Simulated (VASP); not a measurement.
# GaNi (Pm-3m) in VASP: a series of runs, part 2 of 2

VASP 6.6.1. The steps go on from the part before.

### 3 Single point, r2SCAN

This run uses another cell than the first one, of 12.02 Å³/atom.

POSCAR reads:

```
GaNi
1.0
    2.8860000000      0.0000000000      0.0000000000
    0.0000000000      2.8860000000      0.0000000000
    0.0000000000      0.0000000000      2.8860000000
Ga Ni
1 1
Direct
    0.0000000000      0.0000000000      0.0000000000
    0.5000000000      0.5000000000      0.5000000000
```

INCAR.step1 reads:

```
SYSTEM = GaNi
PREC = Accurate
ENCUT = 660
ISMEAR = -1
SIGMA = 0.05
LREAL = .FALSE.
LASPH = .TRUE.
NELM = 120
NBANDS = 18
GGA = PE
ALGO = Normal
EDIFF = 1E-5
LWAVE = .TRUE.
LCHARG = .FALSE.
GGA_COMPAT = .FALSE.
```

INCAR.step2 reads:

```
SYSTEM = GaNi
PREC = Accurate
ENCUT = 660
EDIFF = 1E-6
ISMEAR = -1
SIGMA = 0.05
LREAL = .FALSE.
LASPH = .TRUE.
NELM = 120
ALGO = Normal
ISIF = 2
LWAVE = .FALSE.
LCHARG = .FALSE.
METAGGA = R2SCAN
LMIXTAU = .TRUE.
NBANDS = 18
ISTART = 1
GGA_COMPAT = .FALSE.
```

KPOINTS reads:

```
Automatic mesh
0
G
  11 11 11
  0 0 0
```

Potentials or basis: VASP PAW PBE potentials, release 64 (Ga_d, Ni).

Command:

```bash
> cat potpaw_PBE.64/Ga_d/POTCAR potpaw_PBE.64/Ni/POTCAR > POTCAR
> cp INCAR.step1 INCAR
> mpirun -np 1 vasp_std > vasp.out
> cp INCAR.step2 INCAR
> mpirun -np 1 vasp_std > vasp.out
```

OUTCAR:

```text
SYSTEM = GaNi
   PREC = Accurate
   ENCUT = 660
   EDIFF = 1E-6
   ISMEAR = -1
   LREAL = .FALSE.
   LASPH = .TRUE.
   NELM = 120
   ISIF = 2
   METAGGA = R2SCAN
   ISTART = 1

 ion  position               nearest neighbor table
   1  0.000  0.000  0.000-   2 2.50   2 2.50   2 2.50   2 2.50   2 2.50   2 2.50   2 2.50   2 2.50

   2  0.500  0.500  0.500-   1 2.50   1 2.50   1 2.50   1 2.50   1 2.50   1 2.50   1 2.50   1 2.50

  LATTYP: Found a simple cubic cell.
 ALAT       =     2.8860000000

  Lattice vectors:

 A1 = (   2.8860000000,   0.0000000000,   0.0000000000)
 A2 = (   0.0000000000,   2.8860000000,   0.0000000000)
 A3 = (   0.0000000000,   0.0000000000,   2.8860000000)

Analysis of symmetry for initial positions (statically):
=====================================================================
 Subroutine PRICEL returns:
 Original cell was already a primitive cell.

 Routine SETGRP: Setting up the symmetry group for a
 simple cubic supercell.

 Subroutine GETGRP returns: Found 48 space group operations
 (whereof 48 operations were pure point group operations)
 out of a pool of 48 trial point group operations.

The static configuration has the point symmetry O_h .

Analysis of symmetry for dynamics (positions and initial velocities):
=====================================================================
 Subroutine PRICEL returns:
 Original cell was already a primitive cell.

 Routine SETGRP: Setting up the symmetry group for a
 simple cubic supercell.

 Subroutine GETGRP returns: Found 48 space group operations
 (whereof 48 operations were pure point group operations)
 out of a pool of 48 trial point group operations.

The dynamic configuration has the point symmetry O_h .

 Subroutine INISYM returns: Found 48 space group operations
[... 109 lines left out ...]
   NUPDOWN=      -1.0000    fix difference up-down
   EMIN   =  10.00;   EMAX   =-10.00  energy-range for DOS
   EFERMI =   0.00;   METHOD = LEGACY
   ISMEAR =    -1;   SIGMA  =   0.05  broadening in eV -4-tet -1-fermi 0-gaus
   EFERMI_NEDOS =   21; number of points for ismear=-14 and -15
   IALGO  =     38    algorithm
   IMIX   =      4    mixing-type and parameters
     AMIX     =   0.40;   BMIX     =  1.00
     AMIX_MAG =   1.60;   BMIX_MAG =  1.00
  volume/ion in A,a.u.               =      12.02        81.11
  Fermi-wavevector in a.u.,A,eV,Ry     =   1.613198  3.048503 35.407925  2.602409
  Thomas-Fermi vector in A             =   2.708306
   LORBIT       =      0    0 simple, 1 ext, 2 COOP (PROOUT), +10 PAW based schemes
   METAGGA = R2SCAN    functional components
   LHFCALC =     F    Hartree Fock is set to
   AEXX    =    0.0000 exact exchange contribution
   IVDW    =     0    specifies the selected vdW correction
   LEPSILON=     F    determine dielectric tensor
   LRPA    =     F    only Hartree local field effects (RPA)
 non-spin polarized calculation
  energy-cutoff  :      660.00
  volume of cell :       24.04
 maximum number of plane-waves:       943
   NGX = 13   NGY = 13   NGZ = 13

 number of electron      23.0000032 magnetization

 Free energy of the ion-electron system (eV)
  ---------------------------------------------------
  ext. energy  EPLUGINS =         0.00000000
  ---------------------------------------------------
  free energy    TOTEN  =       -24.15070664 eV

  energy without entropy =      -24.14580109  energy(sigma->0) =      -24.14825387

 E-fermi :   9.2898     XC(G=0): -14.4304

 val. band max:        9.2385313888   @ k =   0.3636   0.2727   0.0909
 cond. band min:       9.3469213906   @ k =   0.3636   0.1818   0.1818
 fundamental gap:      0.1083900018
 Fermi energy:         9.2897940864

 k-point     1 :       0.0000    0.0000    0.0000
  band No.  band energies     occupation
      1      -6.5046      2.00000
      2      -6.5046      2.00000
      3      -6.1505      2.00000
      4      -6.1505      2.00000
      5      -6.1505      2.00000
      6      -3.4403      2.00000
[... 481 lines left out ...]
      5      -6.1579      2.00000
      6      -1.6709      2.00000
[... 10 lines left out ...]
     17      24.4916      0.00000
     18      24.7173      0.00000

 [... further k-points ...]

------------------------ aborting loop because EDIFF is reached ----------------------------------------

  FORCE on cell =-STRESS in cart. coord.  units (eV):
  Direction    XX          YY          ZZ          XY          YZ          ZX
  --------------------------------------------------------------------------------------
  -------------------------------------------------------------------------------------
  Total       -0.2056110     -0.2056110     -0.2056110      0.0000000      0.0000000     -0.0000000
  in kB      -13.7046530    -13.7046530    -13.7046530      0.0000000      0.0000000     -0.0000000
  external PRESSURE =     -13.7046530 kB  Pullay stress =       0.0000000 kB

 VOLUME and BASIS-vectors are now :
 -----------------------------------------------------------------------------
  energy-cutoff  :      660.00
  volume of cell :       24.04
      direct lattice vectors                 reciprocal lattice vectors
     2.886000000  0.000000000  0.000000000     0.346500347  0.000000000  0.000000000
     0.000000000  2.886000000  0.000000000     0.000000000  0.346500347  0.000000000
     0.000000000  0.000000000  2.886000000     0.000000000  0.000000000  0.346500347

 POSITION                                       TOTAL-FORCE (eV/Angst)
 -----------------------------------------------------------------------------------
      0.00000      0.00000      0.00000         0.000000      0.000000      0.000000
      1.44300      1.44300      1.44300         0.000000      0.000000      0.000000
 -----------------------------------------------------------------------------------
    total drift:                                0.000000      0.000000     -0.000000

  FREE ENERGIE OF THE ION-ELECTRON SYSTEM (eV)
  ---------------------------------------------------
  free  energy   TOTEN  =       -24.1507066404 eV

  energy  without entropy=      -24.1458010911  energy(sigma->0) =      -24.14825387
```

Wall time 51 s (1 thread of Intel Xeon (Emerald Rapids), shared host); peak memory 0.17 GiB.

Results:

```
Free energy            : -24.1507 eV
Pressure               : -1.4 GPa
Band gap on the k mesh : zero (an odd number of electrons rules out a gap without spin polarisation)
```

Caveat: the PAW data sets were made with another functional, which shifts forces and pressure a little.

### 4 Single point, r2SCAN (8.89 Å³/atom)

This run uses another cell than the first one, of 8.89 Å³/atom.

POSCAR reads:

```
GaNi
1.0
    2.6103990336      0.0000000000      0.0000000000
    0.0000000000      2.6103990336      0.0000000000
    0.0000000000      0.0000000000      2.6103990336
Ga Ni
1 1
Direct
    0.0000000000      0.0000000000      0.0000000000
    0.5000000000      0.5000000000      0.5000000000
```

INCAR.step1 reads:

```
SYSTEM = GaNi
PREC = Accurate ; ENCUT = 660
ISMEAR = -1 ; SIGMA = 0.05
LREAL = .False. ; LASPH = .True.
NELM = 120 ; NBANDS = 18
GGA = PE ; ALGO = Normal
EDIFF = 1E-5 ; LWAVE = .True.
LCHARG = .False. ; GGA_COMPAT = .False.
```

INCAR.step2 reads:

```
SYSTEM = GaNi
PREC = Accurate ; ENCUT = 660
EDIFF = 1E-6 ; ISMEAR = -1
SIGMA = 0.05 ; LREAL = .False.
LASPH = .True. ; NELM = 120
ALGO = Normal ; ISIF = 2
LWAVE = .False. ; LCHARG = .False.
METAGGA = R2SCAN ; LMIXTAU = .True.
NBANDS = 18 ; ISTART = 1
GGA_COMPAT = .False.
```

KPOINTS reads:

```
Automatic mesh
0
Gamma
  11 11 11
  0 0 0
```

Command:

```bash
> cat potpaw_PBE.64/Ga_d/POTCAR potpaw_PBE.64/Ni/POTCAR > POTCAR
> cp INCAR.step1 INCAR
> mpirun -np 1 vasp_std > vasp.out
> cp INCAR.step2 INCAR
> mpirun -np 1 vasp_std > vasp.out
```

Wall time 62 s (1 thread of Intel Xeon 8481C, shared host); peak memory 0.16 GiB.

The run converged. Its results:

```
Free energy            : -22.6698 eV
Pressure               : 103.6 GPa
Band gap on the k mesh : zero (an odd number of electrons rules out a gap without spin polarisation)
```

Levels at points of the mesh, in eV from the Fermi level:
```
           k point  band 9  band 10  band 11  band 12  band 13  band 14
(0.00, 0.00, 0.00)   -2.12    -2.12    -2.12     6.33     6.33     6.33
```

Caveat: the cell stands under pressure; the PAW data sets were made with another functional, which shifts forces and pressure a little. Spin polarisation is off, so any magnetic state and its effect on volume and gap are missing.

### 5 Single point, r2SCAN (11.06 Å³/atom)

This run uses another cell than the first one, of 11.06 Å³/atom.

POSCAR reads:

```
GaNi
1.0
    2.8068913525      0.0000000000      0.0000000000
    0.0000000000      2.8068913525      0.0000000000
    0.0000000000      0.0000000000      2.8068913525
Ga Ni
1 1
Direct
    0.0000000000      0.0000000000      0.0000000000
    0.5000000000      0.5000000000      0.5000000000
```

INCAR.step1 reads:

```
  PREC = Accurate
  ENCUT = 660
  ISMEAR = -1
  SIGMA = 0.05
  LREAL = False
  LASPH = True
  NELM = 120
  NBANDS = 18
  GGA = PE
  ALGO = Normal
  EDIFF = 1E-5
  LWAVE = True
  LCHARG = False
  GGA_COMPAT = False
```

INCAR.step2 reads:

```
  PREC = Accurate
  ENCUT = 660
  EDIFF = 1E-6
  ISMEAR = -1
  SIGMA = 0.05
  LREAL = False
  LASPH = True
  NELM = 120
  ALGO = Normal
  ISIF = 2
  LWAVE = False
  LCHARG = False
  METAGGA = R2SCAN
  LMIXTAU = True
  NBANDS = 18
  ISTART = 1
  GGA_COMPAT = False
```

KPOINTS reads:

```
regular mesh
0
Gamma
  11 11 11
```

Command:

```bash
> cat potpaw_PBE.64/Ga_d/POTCAR potpaw_PBE.64/Ni/POTCAR > POTCAR
> cp INCAR.step1 INCAR
> mpirun -np 1 vasp_std > vasp.out
> cp INCAR.step2 INCAR
> mpirun -np 1 vasp_std > vasp.out
```

Wall time 77 s (1 thread of Intel Xeon 8481C, shared host); peak memory 0.17 GiB.

Results (log left out):

```yaml
Free_energy: -24.0709 eV
Pressure: 15.8 GPa
Band_gap_on_the_k_mesh: zero (an odd number of electrons rules out a gap without spin polarisation)
```

Levels at points of the mesh, in eV from the Fermi level:
```csv
k point,band 8,band 9,band 10,band 11,band 12,band 13,band 14,band 15
"(0.00, 0.00, 0.00)",-3.36,-1.58,-1.58,-1.58,5.56,5.56,5.56,11.36
```

Caveat: the cell stands under pressure; the PAW data sets were made with another functional, which shifts forces and pressure a little. Spin polarisation is off, so any magnetic state and its effect on volume and gap are missing.

### 6 Summary

```tsv
cell	gap on the mesh (eV)	pressure (GPa)
a = 2.886 Å, 2 atoms	none	-1.4
a = 2.610 Å, 2 atoms	none	103.6
a = 2.807 Å, 2 atoms	none	15.8
```

Alike in all rows: task single point; level r2SCAN; potentials or basis VASP PAW PBE potentials, release 64 (Ga_d, Ni); no spin polarisation; k mesh 11 × 11 × 11; cutoff (eV) 660; smearing fermi-dirac 0.05 eV.

Caveats: the PAW data sets were made with another functional, which shifts forces and pressure a little; the cell stands under pressure (at least some runs).

Total energies depend on the potentials used, so only differences within one code and one set of settings carry meaning.

The gap in the log of VASP goes by the Fermi energy; the results here count the filled bands.